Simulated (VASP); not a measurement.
# SbPd3 (Pm-3m) in VASP: relaxation of cell and atoms with PBEsol

Aim: the relaxation of cell and atoms of SbPd3 with PBEsol.

All numbers are computed with VASP 6.6.1; they aren't measurements. Logs are shortened: lines on timing, memory, paths and dates and some standing lists are left out, and cuts for length are marked.

## 1. The cell of the first run

Symmetry: Pm-3m, No. 221, cubic system. The conventional cell has a = 4.027 Å, b = 4.027 Å, c = 4.027 Å, α = 90.00°, β = 90.00°, γ = 90.00°. Within 3.8 Å of Sb (site symmetry m-3m) lie 12 Pd at 2.85 Å. Within 3.8 Å of Pd (site symmetry 4/mmm) lie 4 Sb at 2.85 Å and 8 Pd at 2.85 Å.

## 2. Relaxation of cell and atoms, PBEsol

File INCAR:

```
SYSTEM = SbPd3
PREC = Accurate ; ENCUT = 500
EDIFF = 1E-7 ; ISMEAR = 0
SIGMA = 0.1 ; LREAL = .FALSE.
LASPH = .TRUE. ; NELM = 120
ALGO = Normal ; ISIF = 3
LWAVE = .FALSE. ; LCHARG = .FALSE.
GGA = PS ; IBRION = 2
NSW = 80 ; EDIFFG = -0.03
GGA_COMPAT = .FALSE. ; NELMIN = 4
```

File KPOINTS:

```
regular mesh
0
G
  6 6 6
  0 0 0
```

File POSCAR:

```
SbPd3
1.0
    4.0265120000      0.0000000000      0.0000000000
    0.0000000000      4.0265120000      0.0000000000
    0.0000000000      0.0000000000      4.0265120000
Sb Pd
1 3
Direct
    0.0000000000      0.0000000000      0.0000000000
    0.0000000000      0.5000000000      0.5000000000
    0.5000000000      0.0000000000      0.5000000000
    0.5000000000      0.5000000000      0.0000000000
```

Potentials or basis: VASP PAW PBE potentials, release 64 (Sb, Pd).

On the command line:

```bash
$ cat potpaw_PBE.64/Sb/POTCAR potpaw_PBE.64/Pd/POTCAR > POTCAR
$ mpirun -np 1 vasp_std > vasp.out
```

OUTCAR:

```text
SYSTEM = SbPd3
   PREC = Accurate
   ENCUT = 500
   EDIFF = 1E-7
   ISMEAR = 0
   LREAL = .FALSE.
   LASPH = .TRUE.
   NELM = 120
   ISIF = 3
   GGA = PS
   IBRION = 2
   NSW = 80
   EDIFFG = -0.03
   NELMIN = 4

 ion  position               nearest neighbor table
   1  0.000  0.000  0.000-   2 2.85   3 2.85   4 2.85   2 2.85   3 2.85   2 2.85   4 2.85   2 2.85
                             3 2.85   4 2.85   3 2.85   4 2.85
   2  0.000  0.500  0.500-   1 2.85   3 2.85   4 2.85   1 2.85   4 2.85   1 2.85   3 2.85   1 2.85
                             3 2.85   4 2.85   4 2.85   3 2.85
   3  0.500  0.000  0.500-   1 2.85   2 2.85   4 2.85   1 2.85   4 2.85   2 2.85   4 2.85   4 2.85
                             1 2.85   2 2.85   1 2.85   2 2.85
   4  0.500  0.500  0.000-   1 2.85   2 2.85   3 2.85   2 2.85   3 2.85   1 2.85   3 2.85   3 2.85
                             1 2.85   2 2.85   2 2.85   1 2.85

  LATTYP: Found a simple cubic cell.
 ALAT       =     4.0265120000

  Lattice vectors:

 A1 = (   4.0265120000,   0.0000000000,   0.0000000000)
 A2 = (   0.0000000000,   4.0265120000,   0.0000000000)
 A3 = (   0.0000000000,   0.0000000000,   4.0265120000)

Analysis of symmetry for initial positions (statically):
=====================================================================
 Subroutine PRICEL returns:
 Original cell was already a primitive cell.

 Routine SETGRP: Setting up the symmetry group for a
 simple cubic supercell.

 Subroutine GETGRP returns: Found 48 space group operations
 (whereof 48 operations were pure point group operations)
 out of a pool of 48 trial point group operations.

The static configuration has the point symmetry O_h .

Analysis of symmetry for dynamics (positions and initial velocities):
=====================================================================
 Subroutine PRICEL returns:
 Original cell was already a primitive cell.

 Routine SETGRP: Setting up the symmetry group for a
 simple cubic supercell.

 Subroutine GETGRP returns: Found 48 space group operations
 (whereof 48 operations were pure point group operations)
 out of a pool of 48 trial point group operations.

The dynamic configuration has the point symmetry O_h .

 Subroutine INISYM returns: Found 48 space group operations
 (whereof 48 operations are pure point group operations),
 and found     1 'primitive' translations

----------------------------------------------------------------------------------------

                                     Primitive cell

  volume of cell :      65.2810

  direct lattice vectors                    reciprocal lattice vectors
     4.026512000  0.000000000  0.000000000     0.248353910  0.000000000  0.000000000
     0.000000000  4.026512000  0.000000000     0.000000000  0.248353910  0.000000000
     0.000000000  0.000000000  4.026512000     0.000000000  0.000000000  0.248353910

  length of vectors
     4.026512000  4.026512000  4.026512000     0.248353910  0.248353910  0.248353910

  position of ions in fractional coordinates (direct lattice)
     0.000000000  0.000000000  0.000000000
     0.000000000  0.500000000  0.500000000
     0.500000000  0.000000000  0.500000000
     0.500000000  0.500000000  0.000000000

  ion indices of the primitive-cell ions
   primitive index   ion index
                 1           1
                 2           2
                 3           3
                 4           4

----------------------------------------------------------------------------------------

 KPOINTS: regular mesh

Automatic generation of k-mesh.
 Grid dimensions read from file:
 generate k-points for:    6    6    6

 Generating k-lattice:

  Cartesian coordinates                     Fractional coordinates (reciprocal lattice)
     0.041392318  0.000000000  0.000000000     0.166666667  0.000000000  0.000000000
     0.000000000  0.041392318  0.000000000     0.000000000  0.166666667  0.000000000
     0.000000000  0.000000000  0.041392318     0.000000000  0.000000000  0.166666667

  Length of vectors
     0.041392318  0.041392318  0.041392318

  Shift w.r.t. Gamma in fractional coordinates (k-lattice)
     0.000000000  0.000000000  0.000000000

 Subroutine IBZKPT returns following result:
 ===========================================

 Found     20 irreducible k-points:

 Following reciprocal coordinates:
            Coordinates               Weight
  0.000000  0.000000  0.000000      1.000000
  0.166667  0.000000  0.000000      6.000000
  0.333333  0.000000  0.000000      6.000000
  0.500000  0.000000  0.000000      3.000000
  0.166667  0.166667  0.000000     12.000000
  0.333333  0.166667  0.000000     24.000000
[... 12 lines left out ...]
  0.500000  0.500000  0.333333      6.000000
  0.500000  0.500000  0.500000      1.000000
   k-points           NKPTS =     20   k-points in BZ     NKDIM =     20   number of bands    NBANDS=     21
   number of dos      NEDOS =    301   number of ions     NIONS =      4
   total plane-waves  NPLWV =  27000
   dimension x,y,z NGX =    30 NGY =   30 NGZ =   30
   dimension x,y,z NGXF=    60 NGYF=   60 NGZF=   60
   ions per type =               1   3
   NGX,Y,Z   is equivalent  to a cutoff of  12.39, 12.39, 12.39 a.u.
   NGXF,Y,Z  is equivalent  to a cutoff of  24.77, 24.77, 24.77 a.u.
 SYSTEM =  SbPd3
   PREC   = accura    normal or accurate (medium, high low for compatibility)
   ISTART =      0    job   : 0-new  1-cont  2-samecut
   ICHARG =      2    charge: 1-file 2-atom 10-const
   ISPIN  =      1    spin polarized calculation?
   LNONCOLLINEAR =      F non collinear calculations
   LSORBIT =      F    spin-orbit coupling
   LASPH  =      T    aspherical Exc in radial PAW
   ENCUT  =  500.0 eV  36.75 Ry    6.06 a.u.   7.34  7.34  7.34*2*pi/ulx,y,z
   NELM   =    120;   NELMIN=  4; NELMDL= -5     # of ELM steps
   EDIFF  = 0.1E-06   stopping-criterion for ELM
   LREAL  =      F    real-space projection
   EDIFFG = -.3E-01   stopping-criterion for IOM
   NSW    =     80    number of steps for IOM
   IBRION =      2    ionic relax: 0-MD 1-quasi-New 2-CG
   NFREE  =      1    steps in history (QN), initial steepest desc. (CG)
   ISIF   =      3    stress and relaxation
   ISYM   =      2    0-nonsym 1-usesym 2-fastsym
   POTIM  = 0.5000    time-step for ionic-motion
   TEBEG  =    0.0;   TEEND  =   0.0 temperature during run
   PSTRESS=    0.0 pullay stress
   NELECT =      35.0000    total number of electrons
   NUPDOWN=      -1.0000    fix difference up-down
   EMIN   =  10.00;   EMAX   =-10.00  energy-range for DOS
   EFERMI =   0.00;   METHOD = LEGACY
   ISMEAR =     0;   SIGMA  =   0.10  broadening in eV -4-tet -1-fermi 0-gaus
   EFERMI_NEDOS =   21; number of points for ismear=-14 and -15
   IALGO  =     38    algorithm
   IMIX   =      4    mixing-type and parameters
     AMIX     =   0.40;   BMIX     =  1.00
     AMIX_MAG =   1.60;   BMIX_MAG =  1.00
  volume/ion in A,a.u.               =      16.32       110.13
  Fermi-wavevector in a.u.,A,eV,Ry     =   1.329950  2.513240 24.065521  1.768766
  Thomas-Fermi vector in A             =   2.459073
   LORBIT       =      0    0 simple, 1 ext, 2 COOP (PROOUT), +10 PAW based schemes
   GGA     = PS    functional components
   LHFCALC =     F    Hartree Fock is set to
   AEXX    =    0.0000 exact exchange contribution
   IVDW    =     0    specifies the selected vdW correction
   LEPSILON=     F    determine dielectric tensor
   LRPA    =     F    only Hartree local field effects (RPA)
 conjugate gradient relaxation of ions
 non-spin polarized calculation
 Gauss-broadening in eV      SIGMA  =   0.10
  energy-cutoff  :      500.00
  volume of cell :       65.28
 maximum number of plane-waves:      1675
 NGX is ok and might be reduce to    30
   NGX = 15   NGY = 15   NGZ = 15

--------------------------------------- Ionic step        1  -------------------------------------------

 number of electron      34.9999973 magnetization

 Free energy of the ion-electron system (eV)
  ---------------------------------------------------
  ext. energy  EPLUGINS =         0.00000000
  ---------------------------------------------------
  free energy    TOTEN  =       -23.99211730 eV

  energy without entropy =      -23.97633917  energy(sigma->0) =      -23.98422823

------------------------ aborting loop because EDIFF is reached ----------------------------------------

  FORCE on cell =-STRESS in cart. coord.  units (eV):
  Direction    XX          YY          ZZ          XY          YZ          ZX
  --------------------------------------------------------------------------------------
  -------------------------------------------------------------------------------------
  Total       -1.7889889     -1.7889889     -1.7889889     -0.0000000      0.0000000      0.0000000
  in kB      -43.9067432    -43.9067432    -43.9067432     -0.0000000      0.0000000      0.0000000
  external PRESSURE =     -43.9067432 kB  Pullay stress =       0.0000000 kB

 VOLUME and BASIS-vectors are now :
 -----------------------------------------------------------------------------
  energy-cutoff  :      500.00
  volume of cell :       65.28
      direct lattice vectors                 reciprocal lattice vectors
     4.026512000  0.000000000  0.000000000     0.248353910  0.000000000  0.000000000
     0.000000000  4.026512000  0.000000000     0.000000000  0.248353910  0.000000000
     0.000000000  0.000000000  4.026512000     0.000000000  0.000000000  0.248353910
[... 39 lines left out ...]
 POSITION                                       TOTAL-FORCE (eV/Angst)
 -----------------------------------------------------------------------------------
      0.00000      0.00000      0.00000         0.000000      0.000000      0.000000
     -0.00000      1.96982      1.96982        -0.000000      0.000000      0.000000
      1.96982      0.00000      1.96982         0.000000      0.000000      0.000000
      1.96982      1.96982      0.00000         0.000000      0.000000      0.000000
 -----------------------------------------------------------------------------------
    total drift:                                0.000000      0.000000     -0.000000

  FREE ENERGIE OF THE ION-ELECTRON SYSTEM (eV)
  ---------------------------------------------------
  free  energy   TOTEN  =       -23.9636808022 eV

  energy  without entropy=      -23.9463779717  energy(sigma->0) =      -23.95502939

--------------------------------------- Ionic step        3  -------------------------------------------

 number of electron      34.9999974 magnetization

 Free energy of the ion-electron system (eV)
  ---------------------------------------------------
  ext. energy  EPLUGINS =         0.00000000
  ---------------------------------------------------
  free energy    TOTEN  =       -24.01663312 eV

  energy without entropy =      -24.00070550  energy(sigma->0) =      -24.00866931

 E-fermi :  11.2337     XC(G=0): -12.8950

 val. band max:       11.2023735121   @ k =   0.3333   0.3333   0.1667
 cond. band min:      11.2901100408   @ k =   0.5000   0.5000   0.5000
 fundamental gap:      0.0877365287
 Fermi energy:        11.2336524514

 k-point     1 :       0.0000    0.0000    0.0000
  band No.  band energies     occupation
      1      -1.1311      2.00000
      2       5.3644      2.00000
      3       6.1271      2.00000
      4       6.1271      2.00000
      5       6.2945      2.00000
      6       6.2945      2.00000
[... 13 lines left out ...]
     20      12.9652      0.00000
     21      17.6734      0.00000
[... 476 lines left out ...]
 POSITION                                       TOTAL-FORCE (eV/Angst)
 -----------------------------------------------------------------------------------
      0.00000      0.00000      0.00000         0.000000      0.000000      0.000000
     -0.00000      1.99538      1.99538        -0.000000      0.000000      0.000000
      1.99538      0.00000      1.99538         0.000000      0.000000      0.000000
      1.99538      1.99538      0.00000         0.000000      0.000000      0.000000
 -----------------------------------------------------------------------------------
    total drift:                                0.000000      0.000000     -0.000000

  FREE ENERGIE OF THE ION-ELECTRON SYSTEM (eV)
  ---------------------------------------------------
  free  energy   TOTEN  =       -24.0166331186 eV

  energy  without entropy=      -24.0007055033  energy(sigma->0) =      -24.00866931

 reached required accuracy - stopping structural energy minimisation
```

It took 65 s on 1 thread of Intel Xeon 8481C, shared host; peak memory 0.18 GiB.

What came out:

```
Free energy                           : -24.0166 eV
Relaxed volume                        : 15.89 Å³/atom
Relaxed cell                          : a = 3.991 Å, b = 3.991 Å, c = 3.991 Å, α = 90.00°, β = 90.00°, γ = 90.00°
Space group after relaxing (to 0.1 Å) : Pm-3m (No. 221)
Energy gained by relaxing             : 6.1 meV/atom
Ionic steps                           : 3
Pressure after relaxing               : 0.0 GPa
Band gap on the k mesh                : zero (an odd number of electrons rules out a gap without spin polarisation)
```

Step by step:
```csv
step,energy change (eV),largest force (eV/Å),pressure (GPa),volume (Å³)
1,0.0000,0.0000,-4.39,65.28
2,0.0284,0.0000,7.36,61.15
3,-0.0245,0.0000,-0.04,63.56
```

Final structure:
```yaml
crystal:
  lattice:
    - [3.99077, 0.00000, 0.00000]
    - [0.00000, 3.99077, 0.00000]
    - [0.00000, 0.00000, 3.99077]
  atoms:
    - { symbol: Sb, position: [0.00000, 0.00000, 0.00000] }
    - { symbol: Pd, position: [0.00000, 0.50000, 0.50000] }
    - { symbol: Pd, position: [0.50000, 0.00000, 0.50000] }
    - { symbol: Pd, position: [0.50000, 0.50000, 0.00000] }
```

Levels at points of the mesh, in eV from the Fermi level:
| k point | band 13 | band 14 | band 15 | band 16 | band 17 | band 18 | band 19 | band 20 | band 21 |
| --- | --- | --- | --- | --- | --- | --- | --- | --- | --- |
| (0.00, 0.00, 0.00) | -2.02 | -1.48 | -1.48 | -0.98 | -0.49 | -0.49 | -0.49 | 1.73 | 6.44 |
| (0.50, 0.00, 0.00) | -2.43 | -2.33 | -2.23 | -1.41 | -0.49 | 2.10 | 2.21 | 2.21 | 5.11 |
| (0.50, 0.50, 0.00) | -2.58 | -2.25 | -2.06 | -1.93 | -1.92 | 0.18 | 0.18 | 4.20 | 4.25 |
| (0.50, 0.50, 0.50) | -2.50 | -2.29 | -2.29 | -0.87 | -0.85 | -0.85 | -0.85 | 0.06 | 4.05 |

Caveat: the PAW data sets were made with another functional, which shifts forces and pressure a little; spin-orbit coupling is left out, which moves the levels of the heavy elements.

The gap in the log of VASP goes by the Fermi energy; the results here count the filled bands.